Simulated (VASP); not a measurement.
# Lattice of Ti3Sn across functionals and dispersion corrections, part 2 of 3

How much does the cell of Ti3Sn depend on the functional? The start is a computed cell from the Materials Project.

VASP 6.6.1, plane waves and PAW; the level of theory is named at each step.

Still holding for the runs below: The k-mesh is coarse for a metal.

So far. Step 2 (Relaxation with LDA): It ends with a largest force of 0.008 eV/Å and a pressure of -0.06 GPa. The conventional cell has a = 5.625, b = 10.289 and c = 4.647 Å.

## (3) Relaxation with PBEsol

This step: PBEsol; plane waves and PAW (Ti_sv, Sn_d) (VASP 6.6.1).

PBEsol restores the gradient expansion of exchange and is tuned for the cells of solids.

The input, INCAR:

```
SYSTEM = Ti3Sn
PREC = Accurate
ENCUT = 520
EDIFF = 1E-06
NELM = 100
ISMEAR = -1
SIGMA = 0.05
LREAL = .FALSE.
ALGO = Normal
GGA = PS
NBANDS = 62
LASPH = .TRUE.
LORBIT = 11
LWAVE = .FALSE.
LCHARG = .FALSE.
KPAR = 8
IBRION = 2
NSW = 60
ISIF = 3
EDIFFG = -0.01
```

The input, POSCAR:

```
Ti3Sn
1.0
    2.8663782700     -5.2485497200      0.0000000000
    2.8663782700      5.2485497200      0.0000000000
    0.0000000000      0.0000000000      4.7414388800
Ti Sn
6 2
Direct
    0.1790675500      0.8209324500      0.7500000000
    0.8209324500      0.1790675500      0.2500000000
    0.1679894900      0.3144041700      0.7500000000
    0.3144041700      0.1679894900      0.2500000000
    0.8320105100      0.6855958300      0.2500000000
    0.6855958300      0.8320105100      0.7500000000
    0.6673000700      0.3326999300      0.7500000000
    0.3326999300      0.6673000700      0.2500000000
```

The input, KPOINTS:

```
Automatic mesh
0
Gamma
4 4 4
0 0 0
```

PAW data sets: Ti_sv and Sn_d (PBE family, release 64).

Launch:

```console
$ mpirun -np 8 vasp_std
```

The log of the run:

```text
[banner, memory and clock lines left out]
running    8 mpi-ranks, on    1 nodes
 distrk:  each k-point on    1 cores,    8 groups
 distr:  one band on    1 cores,    1 groups

 POSCAR found type information on POSCAR TiSn
 POSCAR found :  2 types and       8 ions
 [... a notice as in an earlier step ...]

 [... a notice as in an earlier step ...]

 LDA part: xc-table for (Slater+PW92), standard interpolation
 POSCAR, INCAR and KPOINTS ok, starting setup
 FFT: planning ... GRIDC
 FFT: planning ... GRID_SOFT
 FFT: planning ... GRID
 WAVECAR not read
 entering main loop
       N       E                     dE             d eps       ncg     rms          rms(c)
DAV:   1     0.139893800125E+04    0.13989E+04   -0.48715E+04  2620   0.229E+03
DAV:   2     0.158929877981E+03   -0.12400E+04   -0.12174E+04  2604   0.680E+02
DAV:   3    -0.367645343239E+02   -0.19569E+03   -0.18898E+03  3220   0.233E+02
DAV:   4    -0.665906115744E+02   -0.29826E+02   -0.29093E+02  3856   0.759E+01
DAV:   5    -0.690957037665E+02   -0.25051E+01   -0.24937E+01  4112   0.186E+01    0.225E+01
DAV:   6    -0.613954100564E+02    0.77003E+01   -0.37701E+01  3466   0.339E+01    0.503E+00
DAV:   7    -0.614694074879E+02   -0.73997E-01   -0.41762E+00  3656   0.122E+01    0.460E+00
DAV:   8    -0.613900117863E+02    0.79396E-01   -0.12638E+00  3794   0.682E+00    0.351E+00
DAV:   9    -0.613657746601E+02    0.24237E-01   -0.57190E-01  3642   0.463E+00    0.116E+00
DAV:  10    -0.613647182891E+02    0.10564E-02   -0.12116E-01  3560   0.261E+00    0.402E-01
DAV:  11    -0.613661478203E+02   -0.14295E-02   -0.23845E-02  3424   0.102E+00    0.992E-02
DAV:  12    -0.613665444975E+02   -0.39668E-03   -0.15396E-03  4120   0.231E-01    0.340E-02
DAV:  13    -0.613665301483E+02    0.14349E-04   -0.17639E-04  3648   0.648E-02    0.206E-02
DAV:  14    -0.613665338467E+02   -0.36984E-05   -0.26430E-05  3560   0.352E-02    0.703E-03
DAV:  15    -0.613665326449E+02    0.12018E-05   -0.85963E-06  2768   0.200E-02    0.262E-03
DAV:  16    -0.613665328463E+02   -0.20141E-06   -0.87817E-07  1896   0.796E-03
   1 F= -.61366533E+02 E0= -.61342320E+02  d E =-.613665E+02
 curvature:   0.00 expect dE= 0.000E+00 dE for cont linesearch  0.000E+00
 trial: gam= 0.00000 g(F)=  0.110E-02 g(S)=  0.177E+00 ort = 0.000E+00 (trialstep = 0.100E+01)
 search vector abs. value=  0.178E+00
 bond charge predicted
       N       E                     dE             d eps       ncg     rms          rms(c)
DAV:   1    -0.651040208368E+02   -0.37375E+01   -0.96308E+01  3322   0.783E+01    0.148E+01
DAV:   2    -0.617834052117E+02    0.33206E+01   -0.17817E+01  3250   0.274E+01    0.568E+00
DAV:   3    -0.613540177296E+02    0.42939E+00   -0.29018E+00  3472   0.108E+01    0.270E+00
DAV:   4    -0.613976579908E+02   -0.43640E-01   -0.16743E+00  3706   0.801E+00    0.256E+00
DAV:   5    -0.613341815977E+02    0.63476E-01   -0.51152E-01  3672   0.455E+00    0.535E-01
DAV:   6    -0.613573789135E+02   -0.23197E-01   -0.15007E-01  3720   0.180E+00    0.781E-01
DAV:   7    -0.613674654951E+02   -0.10087E-01   -0.32591E-02  3884   0.620E-01    0.670E-01
DAV:   8    -0.613725223001E+02   -0.50568E-02   -0.15579E-02  3720   0.677E-01    0.215E-01
DAV:   9    -0.613712439134E+02    0.12784E-02   -0.87994E-03  3340   0.497E-01    0.111E-01
DAV:  10    -0.613713882112E+02   -0.14430E-03   -0.45426E-04  3420   0.154E-01    0.489E-02
DAV:  11    -0.613713708890E+02    0.17322E-04   -0.14561E-04  3708   0.601E-02    0.311E-02
DAV:  12    -0.613713525502E+02    0.18339E-04   -0.77978E-05  3390   0.418E-02    0.103E-02
DAV:  13    -0.613713513276E+02    0.12226E-05   -0.68698E-06  2972   0.138E-02    0.347E-03
DAV:  14    -0.613713514754E+02   -0.14783E-06   -0.42416E-07  1662   0.538E-03
   2 F= -.61371351E+02 E0= -.61349374E+02  d E =-.481863E-02
[...]
3 F= -.61413727E+02 E0= -.61390739E+02  d E =-.471944E-01
[...]
4 F= -.61413715E+02 E0= -.61390750E+02  d E =-.471822E-01
[...]
5 F= -.61414300E+02 E0= -.61391294E+02  d E =-.584921E-03
[...]
6 F= -.61414819E+02 E0= -.61391674E+02  d E =-.110359E-02
[...]
7 F= -.61414936E+02 E0= -.61391696E+02  d E =-.117512E-03
[...]
8 F= -.61414939E+02 E0= -.61391713E+02  d E =-.120787E-03
 curvature:  -0.59 expect dE=-0.128E-03 dE for cont linesearch -0.695E-06
 trial: gam= 1.03550 g(F)=  0.593E-04 g(S)=  0.158E-03 ort =-0.174E-04 (trialstep = 0.707E+00)
 search vector abs. value=  0.456E-03
 bond charge predicted
       N       E                     dE             d eps       ncg     rms          rms(c)
DAV:   1    -0.614142661098E+02    0.67248E-03   -0.43592E-02  3212   0.255E+00    0.988E-02
DAV:   2    -0.614150681949E+02   -0.80209E-03   -0.10653E-02  2764   0.576E-01    0.588E-02
DAV:   3    -0.614150574772E+02    0.10718E-04   -0.58625E-04  3768   0.190E-01    0.393E-02
DAV:   4    -0.614150543359E+02    0.31413E-05   -0.28558E-04  3524   0.146E-01    0.383E-02
DAV:   5    -0.614150352534E+02    0.19083E-04   -0.10469E-04  3670   0.854E-02    0.678E-03
DAV:   6    -0.614150376756E+02   -0.24222E-05   -0.16850E-05  3562   0.234E-02    0.586E-03
DAV:   7    -0.614150384771E+02   -0.80154E-06   -0.12127E-06  1756   0.102E-02
   9 F= -.61415038E+02 E0= -.61391802E+02  d E =-.990916E-04
 trial-energy change:   -0.000099  1 .order   -0.000103   -0.000141   -0.000066
 step:   1.3238(harm=  1.3238)  dis= 0.00203  next Energy=   -61.415071 (dE=-0.132E-03)
 reached required accuracy - stopping structural energy minimisation
```

It took 6 min on 8 MPI ranks of Intel Xeon Platinum 8175M at 2.50GHz (Skylake/Cascade Lake), shared host; peak memory 3.4 GiB.

Parts of OUTCAR (step 3):

```text
 Found     21 irreducible k-points:

   NELECT =     100.0000    total number of electrons

 E-fermi :   9.6453

 k-point     1 :       0.0000    0.0000    0.0000
  band No.  band energies     occupation
    ...
     46       8.4091      2.00000
     47       8.6127      2.00000
     48       8.6391      2.00000
     49       8.9610      2.00000
     50       9.2032      1.99971
     51       9.7930      0.09914
     52       9.9673      0.00319
     53      10.0933      0.00026
     54      10.4696      0.00000
     55      10.6049      0.00000
    ...

 k-point     2 :       0.2500    0.0000    0.0000
  band No.  band energies     occupation
    ...
     46       8.5531      2.00000
     47       8.6354      2.00000
     48       8.8759      2.00000
     49       9.1636      1.99987
     50       9.4047      1.98388
     51      10.0297      0.00092
     52      10.1060      0.00020
     53      10.1166      0.00016
     54      10.3854      0.00000
     55      10.5768      0.00000
    ...

  Total       -0.0505065     -0.0771430     -0.0715144      0.0000000      0.0000000      0.0000000
  in kB       -0.5838044     -0.8916955     -0.8266347      0.0000000      0.0000000      0.0000000
  external PRESSURE =      -0.7673782 kB  Pullay stress =       0.0000000 kB

  energy-cutoff  :      520.00
  volume of cell :      138.61
      direct lattice vectors                 reciprocal lattice vectors
     2.846969508 -5.191109402 -0.000000000     0.175625344 -0.096318525 -0.000000000
     2.846969508  5.191109402  0.000000000     0.175625344  0.096318525  0.000000000
     0.000000000 -0.000000000  4.689401546     0.000000000 -0.000000000  0.213246827

 POSITION                                       TOTAL-FORCE (eV/Angst)
 -----------------------------------------------------------------------------------
      2.84697      3.34686      3.51705        -0.000000      0.002787      0.000000
      2.84697     -3.34686      1.17235        -0.000000     -0.002787     -0.000000
      1.37138      0.76378      3.51705         0.003735      0.008618      0.000000
      1.37138     -0.76378      1.17235         0.003735     -0.008618     -0.000000
      4.32256     -0.76378      1.17235        -0.003735     -0.008618     -0.000000
      4.32256      0.76378      3.51705        -0.003735      0.008618      0.000000
      2.84697     -1.73596      3.51705        -0.000000     -0.007257     -0.000000
      2.84697      1.73596      1.17235        -0.000000      0.007257      0.000000
 -----------------------------------------------------------------------------------
    total drift:                                0.000000     -0.000000     -0.000000

  FREE ENERGIE OF THE ION-ELECTRON SYSTEM (eV)
  ---------------------------------------------------
  free  energy   TOTEN  =       -61.4150384771 eV

  energy  without entropy=      -61.3685657577  energy(sigma->0) =      -61.39180212

 total charge
# of ion       s       p       d       tot
------------------------------------------
    1        2.208   6.129   1.940  10.277
    2        2.208   6.129   1.940  10.277
    3        2.218   6.116   1.962  10.296
    4        2.218   6.116   1.962  10.296
    5        2.218   6.116   1.962  10.296
    6        2.218   6.116   1.962  10.296
    7        1.101   1.472  10.026  12.599
    8        1.101   1.472  10.026  12.599
--------------------------------------------------
tot         15.491  39.665  31.778  86.933

[... 9 parts as in an earlier step ...]

[... 5 further parts left out ...]
```

The PAW data sets were made with PBE, which is usual practice but a small mismatch for other functionals.

Step by step:

| step | energy less that of the first step (eV) | largest force (eV/Å) | pressure (GPa) | volume (Å³) |
| --- | --- | --- | --- | --- |
| 1 | 0.0000 | 0.0973 | -3.51 | 142.66 |
| 2 | -0.0048 | 0.0454 | 3.71 | 134.75 |
| 3 | -0.0472 | 0.0718 | 0.01 | 138.52 |
| 4 | -0.0472 | 0.0714 | 0.08 | 138.44 |
| 5 | -0.0478 | 0.0519 | 0.08 | 138.45 |
| 6 | -0.0483 | 0.0229 | 0.08 | 138.46 |
| 7 | -0.0484 | 0.0154 | -0.11 | 138.68 |
| 8 | -0.0484 | 0.0167 | -0.11 | 138.65 |
| 9 | -0.0485 | 0.0094 | -0.08 | 138.61 |

| conventional cell, symmetrised | before | after | change |
| --- | --- | --- | --- |
| a (Å) | 5.733 | 5.694 | -0.7 % |
| b (Å) | 10.497 | 10.382 | -1.1 % |
| c (Å) | 4.741 | 4.689 | -1.1 % |
| volume (Å³/atom) | 17.83 | 17.33 | -2.8 % |

The atoms that moved most (Å, as changes of fractional coordinates times the final cell):

| atom | dx | dy | dz | length |
| --- | --- | --- | --- | --- |
| Ti1 | 0.000 | 0.015 | 0.000 | 0.015 |
| Ti2 | 0.000 | -0.015 | 0.000 | 0.015 |

Final coordinates:

```cif
data_structure
_symmetry_space_group_name_H-M 'P 1'
_symmetry_Int_Tables_number 1
_cell_length_a 5.9205
_cell_length_b 5.9205
_cell_length_c 4.6894
_cell_angle_alpha 90.000
_cell_angle_beta 90.000
_cell_angle_gamma 122.516
_cell_volume 138.61
loop_
_atom_site_label
_atom_site_type_symbol
_atom_site_fract_x
_atom_site_fract_y
_atom_site_fract_z
_atom_site_occupancy
Ti1 Ti 0.17764 0.82236 0.75000 1
Ti2 Ti 0.82236 0.17764 0.25000 1
Ti3 Ti 0.16728 0.31442 0.75000 1
Ti4 Ti 0.31442 0.16728 0.25000 1
Ti5 Ti 0.83272 0.68558 0.25000 1
Ti6 Ti 0.68558 0.83272 0.75000 1
Sn7 Sn 0.66721 0.33279 0.75000 1
Sn8 Sn 0.33279 0.66721 0.25000 1
```

This step gave:

| Item | Value |
| --- | --- |
| free energy (TOTEN) | -61.4150 eV |
| energy at zero smearing | -61.3918 eV |
| Fermi energy | 9.645 eV |
| pressure | -0.07674 GPa |
| SCF cycles over all ionic steps | 88 |

It ends at 17.33 Å³/atom, -2.8 % from the start, with -0.08 GPa left. The conventional cell has a = 5.694, b = 10.382 and c = 4.689 Å.

## (4) Relaxation with r2SCAN

This step: r2SCAN; plane waves and PAW (Ti_sv, Sn_d) (VASP 6.6.1).

r2SCAN adds the kinetic-energy density, costs more than a GGA and is run with LASPH.

INCAR: that of step 3 with these lines changed.

```diff
@@ -9,5 +9,5 @@
 ALGO = Normal
-GGA = PS
+METAGGA = R2SCAN
+LASPH = .TRUE.
 NBANDS = 62
-LASPH = .TRUE.
 LORBIT = 11
```

POSCAR is that of step 3.

KPOINTS is that of step 3.

Launch:

```console
$ mpirun -np 8 vasp_std
```

The log of the run:

```text
[banner, memory and clock lines left out]
running    8 mpi-ranks, on    1 nodes
[...]
[... a notice as in an earlier step ...]

 [... a notice as in an earlier step ...]

 LDA part: xc-table for (None), standard interpolation
 POSCAR, INCAR and KPOINTS ok, starting setup
[...]
entering main loop
       N       E                     dE             d eps       ncg     rms          rms(c)
DAV:   1     0.137141690796E+04    0.13714E+04   -0.49986E+04  2626   0.235E+03
DAV:   2     0.841606332082E+02   -0.12873E+04   -0.12644E+04  2604   0.702E+02
DAV:   3    -0.122123159562E+03   -0.20628E+03   -0.19924E+03  3228   0.242E+02
DAV:   4    -0.156513035358E+03   -0.34390E+02   -0.33589E+02  3880   0.809E+01
[...]
DAV:  13    -0.129911865824E+03    0.57373E-04   -0.29609E-04  3664   0.119E-01    0.269E-02
DAV:  14    -0.129911871160E+03   -0.53363E-05   -0.59942E-05  3712   0.546E-02    0.110E-02
DAV:  15    -0.129911871895E+03   -0.73530E-06   -0.80668E-06  3192   0.226E-02
   1 F= -.12991187E+03 E0= -.12989156E+03  d E =-.129912E+03
[... from here on, the cycles between the ionic steps are left out ...]
   2 F= -.12991216E+03 E0= -.12989187E+03  d E =-.288795E-03
   3 F= -.12991216E+03 E0= -.12989187E+03  d E =-.289009E-03
   4 F= -.12991236E+03 E0= -.12989218E+03  d E =-.197332E-03
   5 F= -.12991237E+03 E0= -.12989223E+03  d E =-.210037E-03
   6 F= -.12991248E+03 E0= -.12989233E+03  d E =-.104221E-03
   7 F= -.12991250E+03 E0= -.12989235E+03  d E =-.126192E-03
[...]
reached required accuracy - stopping structural energy minimisation
```

Wall time 12 min (8 MPI ranks); peak memory 3.4 GiB; 67 min of CPU time.

From OUTCAR (step 4):

```text
  Total        0.0495572     -0.0034663     -0.0031500      0.0000000     -0.0000000      0.0000000
  in kB        0.5561597     -0.0389013     -0.0353516      0.0000000     -0.0000000      0.0000000
  external PRESSURE =       0.1606356 kB  Pullay stress =       0.0000000 kB

 POSITION                                       TOTAL-FORCE (eV/Angst)
 -----------------------------------------------------------------------------------
      2.87081      3.37164      3.55543         0.000000      0.003958     -0.000000
      2.87081     -3.37164      1.18514         0.000000     -0.003958      0.000000
      1.38905      0.77223      3.55543        -0.003494      0.001791     -0.000000
      1.38905     -0.77223      1.18514        -0.003494     -0.001791      0.000000
      4.35258     -0.77223      1.18514         0.003494     -0.001791      0.000000
      4.35258      0.77223      3.55543         0.003494      0.001791     -0.000000
      2.87081     -1.75494      3.55543         0.000000     -0.004676      0.000000
      2.87081      1.75494      1.18514         0.000000      0.004676     -0.000000
 -----------------------------------------------------------------------------------
    total drift:                                0.000000     -0.000000      0.000000

  FREE ENERGIE OF THE ION-ELECTRON SYSTEM (eV)
  ---------------------------------------------------
  free  energy   TOTEN  =      -129.9124971330 eV

  energy  without entropy=     -129.8722048860  energy(sigma->0) =     -129.89235101

[... 2 parts as in an earlier step ...]

[... 2 further parts left out ...]
[key lines of the parts left out:]
E-fermi :   9.4900
```

Step by step:

| step | energy less that of the first step (eV) | largest force (eV/Å) | pressure (GPa) | volume (Å³) |
| --- | --- | --- | --- | --- |
| 1 | 0.0000 | 0.0345 | 0.11 | 142.66 |
| 2 | -0.0003 | 0.0215 | -0.11 | 142.91 |
| 3 | -0.0003 | 0.0213 | -0.11 | 142.91 |
| 4 | -0.0005 | 0.0206 | -0.01 | 142.79 |
| 5 | -0.0005 | 0.0212 | 0.03 | 142.74 |
| 6 | -0.0006 | 0.0104 | 0.03 | 142.76 |
| 7 | -0.0006 | 0.0047 | 0.02 | 142.76 |

| conventional cell, symmetrised | before | after | change |
| --- | --- | --- | --- |
| a (Å) | 5.733 | 5.742 | +0.2 % |
| b (Å) | 10.497 | 10.490 | -0.1 % |
| c (Å) | 4.741 | 4.741 | -0.0 % |
| volume (Å³/atom) | 17.83 | 17.85 | +0.1 % |

Final coordinates:

```cif
data_structure
_symmetry_space_group_name_H-M 'P 1'
_symmetry_Int_Tables_number 1
_cell_length_a 5.9793
_cell_length_b 5.9793
_cell_length_c 4.7406
_cell_angle_alpha 90.000
_cell_angle_beta 90.000
_cell_angle_gamma 122.613
_cell_volume 142.76
loop_
_atom_site_label
_atom_site_type_symbol
_atom_site_fract_x
_atom_site_fract_y
_atom_site_fract_z
_atom_site_occupancy
Ti1 Ti 0.17859 0.82141 0.75000 1
Ti2 Ti 0.82141 0.17859 0.25000 1
Ti3 Ti 0.16831 0.31554 0.75000 1
Ti4 Ti 0.31554 0.16831 0.25000 1
Ti5 Ti 0.83169 0.68446 0.25000 1
Ti6 Ti 0.68446 0.83169 0.75000 1
Sn7 Sn 0.66729 0.33271 0.75000 1
Sn8 Sn 0.33271 0.66729 0.25000 1
```

It ends at 17.85 Å³/atom, +0.1 % from the start, with 0.02 GPa left. The conventional cell has a = 5.742, b = 10.490 and c = 4.741 Å.

(Part 2 of 3 ends here.)

[Lines on the potential files, build, host, timing and source positions are cut from VASP's logs without a mark.]

[Logs are printed without paths, hosts, clocks, repeated set-up lines and the standing remarks that a program may print on its own settings, such as how far it seeks lower states.]

[Hosts, paths, dates, database ids (printed as entryN), source tags and the programs' standing remarks are cut or masked in the printed files.]

[A measured line is paired with the nearest computed mode of its activity, which favours agreement.]

[In band tables of VASP the shares of atoms and orbitals are scaled to a sum of 1 inside the atoms' spheres.]
